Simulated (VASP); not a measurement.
# Interstitial N in a supercell of PtSe2 (Sudovikovite)

How easily does interstitial N form in PtSe2 (Sudovikovite)? The host is relaxed first, then a supercell is run with and without the defect. The start is a cell from a database of measured crystal structures.

Main program and level: VASP 6.6.1; LDA; plane waves and PAW (Pt, Se), in the first sound run; inputs show where later runs differ.

The database entry behind the starting cell has ideal inner coordinates that were not refined, so it need not match the best structure at ambient conditions.

### 1. The host crystal

It takes space group P-3m1 (No. 164, trigonal). The conventional cell has a = 3.724 Å, b = 3.724 Å, c = 5.062 Å, α = 90.00°, β = 90.00°, γ = 120.00°. Pt has 6 Se at 2.49 Å nearest. Se has 3 Pt at 2.49 Å nearest. Farther neighbours and most contacts between anions are not listed.

Coordinates:

```cif
data_structure
_symmetry_space_group_name_H-M 'P 1'
_symmetry_Int_Tables_number 1
_cell_length_a 3.7240
_cell_length_b 3.7240
_cell_length_c 5.0620
_cell_angle_alpha 90.000
_cell_angle_beta 90.000
_cell_angle_gamma 120.000
_cell_volume 60.80
loop_
_atom_site_label
_atom_site_type_symbol
_atom_site_fract_x
_atom_site_fract_y
_atom_site_fract_z
_atom_site_occupancy
Pt1 Pt 0.00000 0.00000 0.00000 1
Se2 Se 0.66667 0.33333 0.75000 1
Se3 Se 0.33333 0.66667 0.25000 1
```

### 2. Relaxing the host crystal

Cell and atoms are relaxed first, so that later runs start from this functional's own cell.

The input, INCAR:

```
SYSTEM = PtSe2
PREC = Accurate
ENCUT = 400
EDIFF = 1E-06
NELM = 120
ISMEAR = 0
SIGMA = 0.05
LREAL = .FALSE.
ALGO = Normal
GGA = CA
NBANDS = 17
LASPH = .TRUE.
LORBIT = 11
LWAVE = .FALSE.
LCHARG = .FALSE.
KPAR = 4
IBRION = 2
NSW = 40
ISIF = 3
EDIFFG = -0.02
POTIM = 0.4
```

The input, POSCAR:

```
PtSe2
1.0
    3.7240000000      0.0000000000      0.0000000000
   -1.8620000000      3.2250786037      0.0000000000
    0.0000000000      0.0000000000      5.0620000000
Pt Se
1 2
Direct
    0.0000000000      0.0000000000      0.0000000000
    0.6666666667      0.3333333333      0.7500000000
    0.3333333333      0.6666666667      0.2500000000
```

The input, KPOINTS:

```
Automatic mesh
0
Gamma
6 6 4
0 0 0
```

Potentials, in the order of the species: Pt and Se (LDA family, release 64).

Command:

```
$ mpirun -np 4 vasp_std
```

The program printed:

```text
[banner, memory and clock lines left out]
running    4 mpi-ranks, on    1 nodes
 distrk:  each k-point on    1 cores,    4 groups
 distr:  one band on    1 cores,    1 groups

 POSCAR found type information on POSCAR PtSe
 POSCAR found :  2 types and       3 ions
 LDA part: xc-table for (Slater(with rela. corr.)+CA(PZ))
 , standard interpolation
 POSCAR, INCAR and KPOINTS ok, starting setup
 FFT: planning ... GRIDC
 FFT: planning ... GRID_SOFT
 FFT: planning ... GRID
 WAVECAR not read
 entering main loop
       N       E                     dE             d eps       ncg     rms          rms(c)
DAV:   1     0.896066381633E+02    0.89607E+02   -0.87251E+03   880   0.909E+02
DAV:   2    -0.139682155372E+02   -0.10357E+03   -0.10064E+03  1012   0.197E+02
DAV:   3    -0.178843609125E+02   -0.39161E+01   -0.38910E+01   987   0.392E+01
DAV:   4    -0.179115553358E+02   -0.27194E-01   -0.27186E-01  1008   0.360E+00
DAV:   5    -0.179118429596E+02   -0.28762E-03   -0.28762E-03  1053   0.346E-01    0.132E+01
DAV:   6    -0.173048311187E+02    0.60701E+00   -0.45336E+00   844   0.192E+01    0.796E+00
DAV:   7    -0.170912014809E+02    0.21363E+00   -0.88163E-01   839   0.930E+00    0.395E+00
DAV:   8    -0.170602198886E+02    0.30982E-01   -0.57557E-02   898   0.177E+00    0.833E-01
DAV:   9    -0.170579044390E+02    0.23154E-02   -0.56058E-03   986   0.690E-01    0.237E-01
DAV:  10    -0.170579127154E+02   -0.82764E-05   -0.78350E-04   944   0.201E-01    0.450E-02
DAV:  11    -0.170578919719E+02    0.20744E-04   -0.10037E-04   956   0.953E-02    0.195E-02
DAV:  12    -0.170578906764E+02    0.12954E-05   -0.84699E-06   900   0.230E-02    0.502E-03
DAV:  13    -0.170578906575E+02    0.18935E-07   -0.58298E-07   471   0.494E-03
   1 F= -.17057891E+02 E0= -.17056457E+02  d E =-.170579E+02
 curvature:   0.00 expect dE= 0.000E+00 dE for cont linesearch  0.000E+00
 trial: gam= 0.00000 g(F)=  0.453E-02 g(S)=  0.184E-02 ort = 0.000E+00 (trialstep = 0.100E+01)
 search vector abs. value=  0.637E-02
 bond charge predicted
       N       E                     dE             d eps       ncg     rms          rms(c)
DAV:   1    -0.170649893930E+02   -0.70987E-02   -0.31158E-01   819   0.335E+00    0.323E-01
DAV:   2    -0.170641962356E+02    0.79316E-03   -0.14706E-02   912   0.869E-01    0.134E-01
DAV:   3    -0.170638482632E+02    0.34797E-03   -0.83135E-04  1008   0.246E-01    0.700E-02
DAV:   4    -0.170637436118E+02    0.10465E-03   -0.37716E-04   865   0.138E-01    0.292E-02
DAV:   5    -0.170637403643E+02    0.32475E-05   -0.28454E-05   926   0.402E-02    0.122E-02
DAV:   6    -0.170637400238E+02    0.34041E-06   -0.31775E-06   860   0.103E-02
   2 F= -.17063740E+02 E0= -.17062370E+02  d E =-.584937E-02
[... from here on, the cycles between the ionic steps are left out ...]
   3 F= -.17073538E+02 E0= -.17072733E+02  d E =-.156478E-01
   4 F= -.17075273E+02 E0= -.17074468E+02  d E =-.173481E-02
   5 F= -.17080060E+02 E0= -.17079246E+02  d E =-.652110E-02
   6 F= -.17087540E+02 E0= -.17086702E+02  d E =-.140014E-01
   7 F= -.17092534E+02 E0= -.17091689E+02  d E =-.189956E-01
   8 F= -.17092764E+02 E0= -.17091911E+02  d E =-.192251E-01
   9 F= -.17093433E+02 E0= -.17092581E+02  d E =-.669512E-03
  10 F= -.17093895E+02 E0= -.17093043E+02  d E =-.113144E-02
  11 F= -.17093989E+02 E0= -.17093137E+02  d E =-.935277E-04
  12 F= -.17094184E+02 E0= -.17093337E+02  d E =-.288974E-03
  13 F= -.17094192E+02 E0= -.17093358E+02  d E =-.297073E-03
  14 F= -.17094252E+02 E0= -.17093410E+02  d E =-.356770E-03
 curvature:  -1.06 expect dE=-0.104E-03 dE for cont linesearch -0.127E-07
 trial: gam= 0.28031 g(F)=  0.813E-06 g(S)=  0.978E-04 ort =-0.208E-05 (trialstep = 0.644E+00)
 search vector abs. value=  0.126E-03
 bond charge predicted
       N       E                     dE             d eps       ncg     rms          rms(c)
DAV:   1    -0.170945262369E+02   -0.27415E-03   -0.47321E-03   836   0.544E-01    0.893E-02
DAV:   2    -0.170943353015E+02    0.19094E-03   -0.97386E-04   826   0.306E-01    0.535E-02
DAV:   3    -0.170942952829E+02    0.40019E-04   -0.88941E-05   858   0.935E-02    0.212E-02
DAV:   4    -0.170942871229E+02    0.81601E-05   -0.44402E-05   856   0.346E-02    0.702E-03
DAV:   5    -0.170942869381E+02    0.18477E-06   -0.13763E-06   578   0.937E-03
  15 F= -.17094287E+02 E0= -.17093449E+02  d E =-.351923E-04
 trial-energy change:   -0.000035  1 .order   -0.000032   -0.000063   -0.000001
 step:   0.6499(harm=  0.6499)  dis= 0.00013  next Energy=   -17.094284 (dE=-0.319E-04)
 reached required accuracy - stopping structural energy minimisation
```

It took 21 s on 4 MPI ranks of Intel Xeon 6975P-C (Granite Rapids), shared host; peak memory 0.59 GiB.

The logs omit lines about the potential files and the build; timing stands in the text.

From OUTCAR (step 2):

```text
ion  position               nearest neighbor table
   1  0.000  0.000  0.000-   2 2.49   3 2.49   2 2.49   3 2.49   2 2.49   3 2.49
   2  0.667  0.333  0.750-   1 2.49   1 2.49   1 2.49
   3  0.333  0.667  0.250-   1 2.49   1 2.49   1 2.49

  LATTYP: Found a hexagonal cell.
 ALAT       =     3.7240000000
 C/A-ratio  =     1.3592910849

 Subroutine GETGRP returns: Found 12 space group operations
 (whereof 12 operations were pure point group operations)

The static configuration has the point symmetry D_3d.

 Found     24 irreducible k-points:

   k-points           NKPTS =     24   k-points in BZ     NKDIM =     24   number of bands    NBANDS=     17

   dimension x,y,z NGX =    24 NGY =   24 NGZ =   36
   dimension x,y,z NGXF=    48 NGYF=   48 NGZF=   72

   ENCUT  =  400.0 eV  29.40 Ry    5.42 a.u.   6.07  6.07  8.25*2*pi/ulx,y,z

   NELECT =      22.0000    total number of electrons

 k-points in reciprocal lattice and weights: Automatic mesh
   0.00000000  0.00000000  0.00000000       0.007
   0.16666667  0.00000000  0.00000000       0.042
   0.33333333 -0.00000000  0.00000000       0.042
   0.50000000 -0.00000000  0.00000000       0.021
   0.16666667  0.16666667  0.00000000       0.042
   0.33333333  0.16666667  0.00000000       0.083
   0.33333333  0.33333333  0.00000000       0.014
   0.00000000  0.00000000  0.25000000       0.014
   0.16666667  0.00000000  0.25000000       0.042
[...]
0.33333333  0.16666667  0.50000000       0.083
   0.33333333  0.33333333  0.50000000       0.014

 average (electrostatic) potential at core
       1 -68.0820       2 -58.3625       3 -58.3625

 E-fermi :   6.9852

 k-point     1 :       0.0000    0.0000    0.0000
  band No.  band energies     occupation
    ...
      6       3.0986      2.00000
      7       3.0986      2.00000
      8       4.5097      2.00000
      9       5.9839      2.00000
     10       5.9839      2.00000
     11       7.8099      0.00000
     12       8.1445      0.00000
     13       8.1445      0.00000
     14      10.2096      0.00000
     15      11.1713      0.00000
    ...

 k-point     2 :       0.1667    0.0000    0.0000
  band No.  band energies     occupation
    ...
      7       2.9112      2.00000
      8       3.8796      2.00000
      9       5.1917      2.00000
     10       5.5274      2.00000
     11       6.4044      2.00000
     12       8.5076      0.00000
     13       8.6646      0.00000
     14      11.6639      0.00000
     15      12.5075      0.00000
     16      13.8392      0.00000
    ...

 k-point     3 :       0.3333   -0.0000    0.0000
  band No.  band energies     occupation
    ...
      7       2.7928      2.00000
      8       3.3553      2.00000
      9       4.4717      2.00000
     10       4.4951      2.00000
     11       4.9565      2.00000
     12       8.1195      0.00000
     13       9.2365      0.00000
     14      11.8593      0.00000
     15      13.5218      0.00000
     16      14.4728      0.00000
    ...

  Total        0.0137142      0.0137142     -0.0124289      0.0000000      0.0000000     -0.0000000
  in kB        0.3780742      0.3780742     -0.3426394      0.0000000      0.0000000     -0.0000000
  external PRESSURE =       0.1378364 kB  Pullay stress =       0.0000000 kB

  energy-cutoff  :      400.00
  volume of cell :       58.12
      direct lattice vectors                 reciprocal lattice vectors
     3.739277487  0.000000000 -0.000000000     0.267431343  0.154401558 -0.000000000
    -1.869638744  3.238309296 -0.000000000    -0.000000000  0.308803116 -0.000000000
     0.000000000  0.000000000  4.799534156     0.000000000  0.000000000  0.208353554

 POSITION                                       TOTAL-FORCE (eV/Angst)
 -----------------------------------------------------------------------------------
     -1.86964      3.23831     -0.00000        -0.000000      0.000000     -0.000000
      1.86964      1.07944      3.53310        -0.000000     -0.000000     -0.017215
     -0.00000      2.15887      1.26643         0.000000      0.000000      0.017215
 -----------------------------------------------------------------------------------
    total drift:                                0.000000      0.000000     -0.000000

  FREE ENERGIE OF THE ION-ELECTRON SYSTEM (eV)
  ---------------------------------------------------
  free  energy   TOTEN  =       -17.0942869381 eV

  energy  without entropy=      -17.0926103689  energy(sigma->0) =      -17.09344865

 reached required accuracy - stopping structural energy minimisation

 total charge
# of ion       s       p       d       tot
------------------------------------------
    1        0.688   0.698   8.066   9.452
    2        1.493   2.224   0.075   3.791
    3        1.493   2.224   0.075   3.791
--------------------------------------------------
tot          3.673   5.145   8.216  17.034

[... 3 further parts left out ...]
```

The k-mesh is coarse for a metal. The run keeps the 12 symmetry operations of its start, so it cannot find a distortion of lower symmetry.

The steps of the relaxation:

| step | energy less that of the first step (eV) | largest force (eV/Å) | pressure (GPa) | volume (Å³) |
| --- | --- | --- | --- | --- |
| 1 | 0.0000 | 0.2423 | -0.08 | 60.80 |
| 2 | -0.0058 | 0.1792 | -0.73 | 60.72 |
| 3 | -0.0156 | 0.0590 | -2.50 | 60.49 |
| 4 | -0.0174 | 0.0616 | -2.41 | 60.37 |
| 5 | -0.0222 | 0.0697 | -2.20 | 60.02 |
| 6 | -0.0296 | 0.0906 | -1.65 | 59.31 |
| 7 | -0.0346 | 0.1508 | -0.44 | 57.91 |
| 8 | -0.0349 | 0.1359 | -0.67 | 58.19 |
| 9 | -0.0355 | 0.0945 | -0.42 | 58.16 |
| 10 | -0.0360 | 0.0202 | 0.05 | 58.11 |
| 11 | -0.0361 | 0.0167 | 0.02 | 58.12 |
| 12 | -0.0363 | 0.0069 | -0.07 | 58.15 |
| 13 | -0.0363 | 0.0128 | -0.22 | 58.21 |
| 14 | -0.0364 | 0.0032 | -0.14 | 58.18 |
| 15 | -0.0364 | 0.0172 | 0.01 | 58.12 |

| conventional cell, symmetrised | before | after | change |
| --- | --- | --- | --- |
| a (Å) | 3.724 | 3.739 | +0.4 % |
| b (Å) | 3.724 | 3.739 | +0.4 % |
| c (Å) | 5.062 | 4.800 | -5.2 % |
| volume (Å³/atom) | 20.27 | 19.37 | -4.4 % |

The atoms that moved most (Å, as changes of fractional coordinates times the final cell):

| atom | dx | dy | dz | length |
| --- | --- | --- | --- | --- |
| Se2 | 0.000 | 0.000 | -0.067 | 0.067 |
| Se3 | 0.000 | 0.000 | 0.067 | 0.067 |

Final coordinates:

```xyz
3
Lattice="3.7393 0.0000 0.0000 -1.8696 3.2383 0.0000 0.0000 0.0000 4.7995" Properties=species:S:1:pos:R:3 pbc="T T T"
Pt    0.0000    0.0000    0.0000
Se    1.8696    1.0794    3.5331
Se    0.0000    2.1589    1.2664
```

Numbers from this step:

```
electronic cycles                               : 93
electrons                                       : 22
free energy (TOTEN)                             : -17.09 eV
energy at zero smearing                         : -17.09 eV
Fermi energy                                    : 6.985 eV
labelled metallic, from the levels on this mesh : yes
```

The run ended after 15 ionic steps, 0.036 eV below its first step, once forces and stress met EDIFFG = -0.02.

An edge changed by 5 % against the database cell. In a metal the coarse mesh may share the blame.

(Part 1 of 5 ends here.)

[Lines on the potential files, build, host, timing and source positions are cut from VASP's logs without a mark.]

[Logs are printed without paths, hosts, clocks, repeated set-up lines and the standing remarks that a program may print on its own settings, such as how far it seeks lower states.]

[Hosts, paths, dates, database ids (printed as entryN), source tags and the programs' standing remarks are cut or masked in the printed files.]

[In band tables of VASP the shares of atoms and orbitals are scaled to a sum of 1 inside the atoms' spheres.]

[Runs that stopped without an error message from VASP are left out.]
